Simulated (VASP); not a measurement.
# YSc (P-6m2) in VASP: single point with PBEsol+D4

Aim: the single point of YSc with PBEsol+D4.

Program: VASP 6.6.1. These are calculated values, not measurements. Logs are shortened: lines on timing, memory, paths and dates and some standing lists are left out, and cuts for length are marked.

## Step 1: The structure

The structure is hexagonal, space group P-6m2 (No. 187). Conventional cell: a = 3.520 Å, b = 3.520 Å, c = 5.404 Å, α = 90.00°, β = 90.00°, γ = 120.00°. Around Y (site symmetry -6m2) lie 6 Sc at 3.38 Å and 6 Y at 3.52 Å. Sc (site symmetry -6m2) has 6 Y at 3.38 Å and 6 Sc at 3.52 Å as nearest neighbours.

The cell comes from a database or a generator and needn't be the stable form of this composition.

## Step 2: Single point, PBEsol+D4

INCAR reads:

```
ALGO = Normal ; EDIFF = 1E-6
ENCUT = 520 ; GGA = PS
ISIF = 2 ; ISMEAR = -1
IVDW = 13 ; LASPH = True
LCHARG = False ; LREAL = False
LWAVE = False ; NBANDS = 18
NELM = 100 ; PREC = Accurate
SIGMA = 0.1
```

KPOINTS reads:

```
k-points
0
Gamma
  8 8 5
```

POSCAR reads:

```
YSc
1.0
    3.5201658300      0.0000000000      0.0000000000
   -1.7600829100      3.0485530300      0.0000000000
    0.0000000000      0.0000000000      5.4041162200
Y Sc
1 1
Direct
    0.0000000000      0.0000000000      0.0000000000
    0.3333333289      0.6666666710      0.5000000000
```

Potentials or basis: VASP PAW PBE potentials, release 64 (Y_sv, Sc_sv).

Launch:

```sh
$ cat potpaw_PBE.64/Y_sv/POTCAR potpaw_PBE.64/Sc_sv/POTCAR > POTCAR
$ mpirun -np 1 vasp_std > vasp.out
```

OUTCAR:

```text
EDIFF = 1E-6
   ENCUT = 520
   GGA = PS
   ISIF = 2
   ISMEAR = -1
   IVDW = 13
   LASPH = True
   LREAL = False
   NELM = 100
   PREC = Accurate

 ion  position               nearest neighbor table
   1  0.000  0.000  0.000-   2 3.38   2 3.38   2 3.38   2 3.38   2 3.38   2 3.38
   2  0.333  0.667  0.500-   1 3.38   1 3.38   1 3.38   1 3.38   1 3.38   1 3.38

  LATTYP: Found a hexagonal cell.
 ALAT       =     3.5201658300
 C/A-ratio  =     1.5351879658

  Lattice vectors:

 A1 = (   3.5201658300,   0.0000000000,   0.0000000000)
 A2 = (  -1.7600829100,   3.0485530300,   0.0000000000)
 A3 = (   0.0000000000,   0.0000000000,   5.4041162200)

Analysis of symmetry for initial positions (statically):
=====================================================================
 Subroutine PRICEL returns:
 Original cell was already a primitive cell.

 Routine SETGRP: Setting up the symmetry group for a
 hexagonal supercell.

 Subroutine GETGRP returns: Found 12 space group operations
 (whereof 12 operations were pure point group operations)
 out of a pool of 24 trial point group operations.

The static configuration has the point symmetry D_3h.

Analysis of symmetry for dynamics (positions and initial velocities):
=====================================================================
 Subroutine PRICEL returns:
 Original cell was already a primitive cell.

 Routine SETGRP: Setting up the symmetry group for a
 hexagonal supercell.

 Subroutine GETGRP returns: Found 12 space group operations
 (whereof 12 operations were pure point group operations)
 out of a pool of 24 trial point group operations.

The dynamic configuration has the point symmetry D_3h.

 Subroutine INISYM returns: Found 12 space group operations
 (whereof 12 operations are pure point group operations),
 and found     1 'primitive' translations

----------------------------------------------------------------------------------------

                                     Primitive cell

  volume of cell :      57.9938

  direct lattice vectors                    reciprocal lattice vectors
     3.520165830  0.000000000  0.000000000     0.284077526  0.164012236  0.000000000
    -1.760082910  3.048553030  0.000000000     0.000000000  0.328024473  0.000000000
     0.000000000  0.000000000  5.404116220     0.000000000  0.000000000  0.185044133

  length of vectors
     3.520165830  3.520165824  5.404116220     0.328024472  0.328024473  0.185044133

  position of ions in fractional coordinates (direct lattice)
     0.000000000  0.000000000  0.000000000
     0.333333329  0.666666671  0.500000000

  ion indices of the primitive-cell ions
   primitive index   ion index
                 1           1
                 2           2

----------------------------------------------------------------------------------------

 KPOINTS: k-points

Automatic generation of k-mesh.
 Grid dimensions read from file:
 generate k-points for:    8    8    5

 Generating k-lattice:

  Cartesian coordinates                     Fractional coordinates (reciprocal lattice)
     0.035509691  0.020501529  0.000000000     0.125000000  0.000000000  0.000000000
     0.000000000  0.041003059  0.000000000     0.000000000  0.125000000  0.000000000
     0.000000000  0.000000000  0.037008827     0.000000000  0.000000000  0.200000000

  Length of vectors
     0.041003059  0.041003059  0.037008827

  Shift w.r.t. Gamma in fractional coordinates (k-lattice)
     0.000000000  0.000000000  0.000000000

 Subroutine IBZKPT returns following result:
 ===========================================

 Found     30 irreducible k-points:

 Following reciprocal coordinates:
            Coordinates               Weight
  0.000000  0.000000  0.000000      1.000000
  0.125000  0.000000  0.000000      6.000000
  0.250000  0.000000  0.000000      6.000000
  0.375000  0.000000  0.000000      6.000000
  0.500000  0.000000  0.000000      3.000000
  0.125000  0.125000  0.000000      6.000000
[... 16 lines left out ...]
  0.250000  0.000000  0.400000     12.000000
  0.375000  0.000000  0.400000     12.000000
 [... further k-points ...]
   k-points           NKPTS =     30   k-points in BZ     NKDIM =     30   number of bands    NBANDS=     18
   number of dos      NEDOS =    301   number of ions     NIONS =      2
   total plane-waves  NPLWV =  31360
   dimension x,y,z NGX =    28 NGY =   28 NGZ =   40
   dimension x,y,z NGXF=    56 NGYF=   56 NGZF=   80
   ions per type =               1   1
   NGX,Y,Z   is equivalent  to a cutoff of  13.22, 13.22, 12.31 a.u.
   NGXF,Y,Z  is equivalent  to a cutoff of  26.45, 26.45, 24.61 a.u.
 SYSTEM =  unknown system
   PREC   = accura    normal or accurate (medium, high low for compatibility)
   ISTART =      0    job   : 0-new  1-cont  2-samecut
   ICHARG =      2    charge: 1-file 2-atom 10-const
   ISPIN  =      1    spin polarized calculation?
   LNONCOLLINEAR =      F non collinear calculations
   LSORBIT =      F    spin-orbit coupling
   LASPH  =      T    aspherical Exc in radial PAW
   ENCUT  =  520.0 eV  38.22 Ry    6.18 a.u.   6.55  6.55 10.05*2*pi/ulx,y,z
   NELM   =    100;   NELMIN=  2; NELMDL= -5     # of ELM steps
   EDIFF  = 0.1E-05   stopping-criterion for ELM
   LREAL  =      F    real-space projection
   EDIFFG = 0.1E-04   stopping-criterion for IOM
   NSW    =      0    number of steps for IOM
   IBRION =     -1    ionic relax: 0-MD 1-quasi-New 2-CG
   NFREE  =      0    steps in history (QN), initial steepest desc. (CG)
   ISIF   =      2    stress and relaxation
   ISYM   =      2    0-nonsym 1-usesym 2-fastsym
   POTIM  = 0.5000    time-step for ionic-motion
   TEBEG  =    0.0;   TEEND  =   0.0 temperature during run
   PSTRESS=    0.0 pullay stress
   NELECT =      22.0000    total number of electrons
   NUPDOWN=      -1.0000    fix difference up-down
   EMIN   =  10.00;   EMAX   =-10.00  energy-range for DOS
   EFERMI =   0.00;   METHOD = LEGACY
   ISMEAR =    -1;   SIGMA  =   0.10  broadening in eV -4-tet -1-fermi 0-gaus
   EFERMI_NEDOS =   21; number of points for ismear=-14 and -15
   IALGO  =     38    algorithm
   IMIX   =      4    mixing-type and parameters
     AMIX     =   0.40;   BMIX     =  1.00
     AMIX_MAG =   1.60;   BMIX_MAG =  1.00
  volume/ion in A,a.u.               =      29.00       195.68
  Fermi-wavevector in a.u.,A,eV,Ry     =   1.185101  2.239515 19.108884  1.404463
  Thomas-Fermi vector in A             =   2.321301
   LORBIT       =      0    0 simple, 1 ext, 2 COOP (PROOUT), +10 PAW based schemes
   GGA     = PS    functional components
   LHFCALC =     F    Hartree Fock is set to
   AEXX    =    0.0000 exact exchange contribution
   IVDW    =    13    specifies the selected vdW correction
   LEPSILON=     F    determine dielectric tensor
   LRPA    =     F    only Hartree local field effects (RPA)
 non-spin polarized calculation
  energy-cutoff  :      520.00
  volume of cell :       57.99
 maximum number of plane-waves:      1610
 NGX is ok and might be reduce to    28
   NGX = 13   NGY = 13   NGZ = 21

 number of electron      22.0000002 magnetization

 Free energy of the ion-electron system (eV)
  ---------------------------------------------------
  ext. energy  EPLUGINS =         0.00000000
  ---------------------------------------------------
  free energy    TOTEN  =       -13.36958423 eV

  energy without entropy =      -13.24067137  energy(sigma->0) =      -13.30512780

 E-fermi :   3.1217     XC(G=0):  -9.6936

 val. band max:        3.1014772167   @ k =   0.2500   0.1250   0.0000
 cond. band min:       3.1363197586   @ k =   0.2500   0.1250   0.4000
 fundamental gap:      0.0348425419
 Fermi energy:         3.1216602251

 k-point     1 :       0.0000    0.0000    0.0000
  band No.  band energies     occupation
      1     -46.3706      2.00000
      2     -39.2025      2.00000
      3     -25.1073      2.00000
      4     -24.9935      2.00000
      5     -24.9935      2.00000
      6     -19.2476      2.00000
[... 10 lines left out ...]
     17       5.4162      0.00000
     18       5.4162      0.00000

 k-point     2 :       0.1250    0.0000    0.0000
  band No.  band energies     occupation
      1     -46.3684      2.00000
      2     -39.1945      2.00000
      3     -25.1035      2.00000
      4     -25.0145      2.00000
      5     -24.9986      2.00000
      6     -19.2378      2.00000
[... 10 lines left out ...]
     17       5.4822      0.00000
     18       5.7285      0.00000

 k-point     3 :       0.2500    0.0000    0.0000
  band No.  band energies     occupation
      1     -46.3630      2.00000
      2     -39.1751      2.00000
      3     -25.0944      2.00000
      4     -25.0647      2.00000
      5     -25.0108      2.00000
      6     -19.2288      2.00000
[... 10 lines left out ...]
     17       5.9879      0.00000
     18       6.6367      0.00000

 k-point     4 :       0.3750    0.0000    0.0000
  band No.  band energies     occupation
      1     -46.3577      2.00000
      2     -39.1556      2.00000
      3     -25.1145      2.00000
      4     -25.0852      2.00000
      5     -25.0229      2.00000
      6     -19.4100      2.00000
[... 375 lines left out ...]
      4     -25.0147      2.00000
      5     -24.9984      2.00000
      6     -19.2540      2.00000
[... 10 lines left out ...]
     17       6.3003      0.00000
     18       6.4243      0.00000

 k-point    23 :       0.2500    0.0000    0.4000
  band No.  band energies     occupation
      1     -46.3630      2.00000
      2     -39.1753      2.00000
      3     -25.0920      2.00000
      4     -25.0657      2.00000
      5     -25.0105      2.00000
      6     -19.2270      2.00000
[... 10 lines left out ...]
     17       6.5999      0.00000
     18       6.8798      0.00000

 k-point    24 :       0.3750    0.0000    0.4000
  band No.  band energies     occupation
      1     -46.3576      2.00000
      2     -39.1556      2.00000
      3     -25.1162      2.00000
      4     -25.0856      2.00000
      5     -25.0226      2.00000
      6     -19.4053      2.00000
[... 10 lines left out ...]
     17       6.7743      0.00000
     18       6.9174      0.00000

 [... further k-points ...]

------------------------ aborting loop because EDIFF is reached ----------------------------------------

  DFT-D4 for vdW energy calculation

  Edisp (eV):   -0.27979

  FORCE on cell =-STRESS in cart. coord.  units (eV):
  Direction    XX          YY          ZZ          XY          YZ          ZX
  --------------------------------------------------------------------------------------
  -------------------------------------------------------------------------------------
  Total      -1.21635    -1.21635    -0.95120    -0.00000     0.00000     0.00000
  in kB     -33.60379   -33.60379   -26.27856    -0.00000     0.00000     0.00000
  external pressure =      -31.16 kB  Pullay stress =        0.00 kB

 VOLUME and BASIS-vectors are now :
 -----------------------------------------------------------------------------
  energy-cutoff  :      520.00
  volume of cell :       57.99
      direct lattice vectors                 reciprocal lattice vectors
     3.520165830  0.000000000  0.000000000     0.284077526  0.164012236  0.000000000
    -1.760082910  3.048553030  0.000000000     0.000000000  0.328024473  0.000000000
     0.000000000  0.000000000  5.404116220     0.000000000  0.000000000  0.185044133

 POSITION                                       TOTAL-FORCE (eV/Angst)
 -----------------------------------------------------------------------------------
      0.00000      0.00000      0.00000        -0.000000      0.000000      0.000000
     -0.00000      2.03237      2.70206         0.000000      0.000000      0.000000
 -----------------------------------------------------------------------------------
    total drift:                                0.000027     -0.000015      0.000000

  FREE ENERGIE OF THE ION-ELECTRON SYSTEM (eV)
  ---------------------------------------------------
  free  energy   TOTEN  =       -13.6493792133 eV

  energy  without entropy=      -13.5204663527  energy(sigma->0) =      -13.58492278
```

It took 38 s on 1 thread of Intel Xeon Platinum 8375C at 2.90GHz (Ice Lake), shared host; peak memory 0.21 GiB.

What came out:

* Free energy: -13.6494 eV
* Pressure: -3.1 GPa
* Band gap on the k mesh: none (metal or under the smearing width)
* Dispersion energy per atom: -0.140 eV

Stress tensor (GPa, compression positive):
```
-3.36  0.00  0.00
 0.00 -3.36  0.00
 0.00  0.00 -2.63
```

Levels at points of the mesh, in eV from the Fermi level:
| k point | band 7 | band 8 | band 9 | band 10 | band 11 | band 12 | band 13 | band 14 | band 15 | band 16 |
| --- | --- | --- | --- | --- | --- | --- | --- | --- | --- | --- |
| (0.00, 0.00, 0.00) | -22.08 | -22.08 | -4.87 | -1.73 | 0.90 | 1.48 | 1.48 | 1.91 | 2.13 | 2.13 |
| (0.50, 0.00, 0.00) | -22.30 | -22.20 | -1.75 | -1.04 | -0.75 | -0.29 | 1.23 | 1.33 | 1.94 | 3.21 |

Caveat: the PAW data sets were made with another functional, which shifts forces and pressure a little; pairwise dispersion overbinds metals, which lowers pressure and volume.
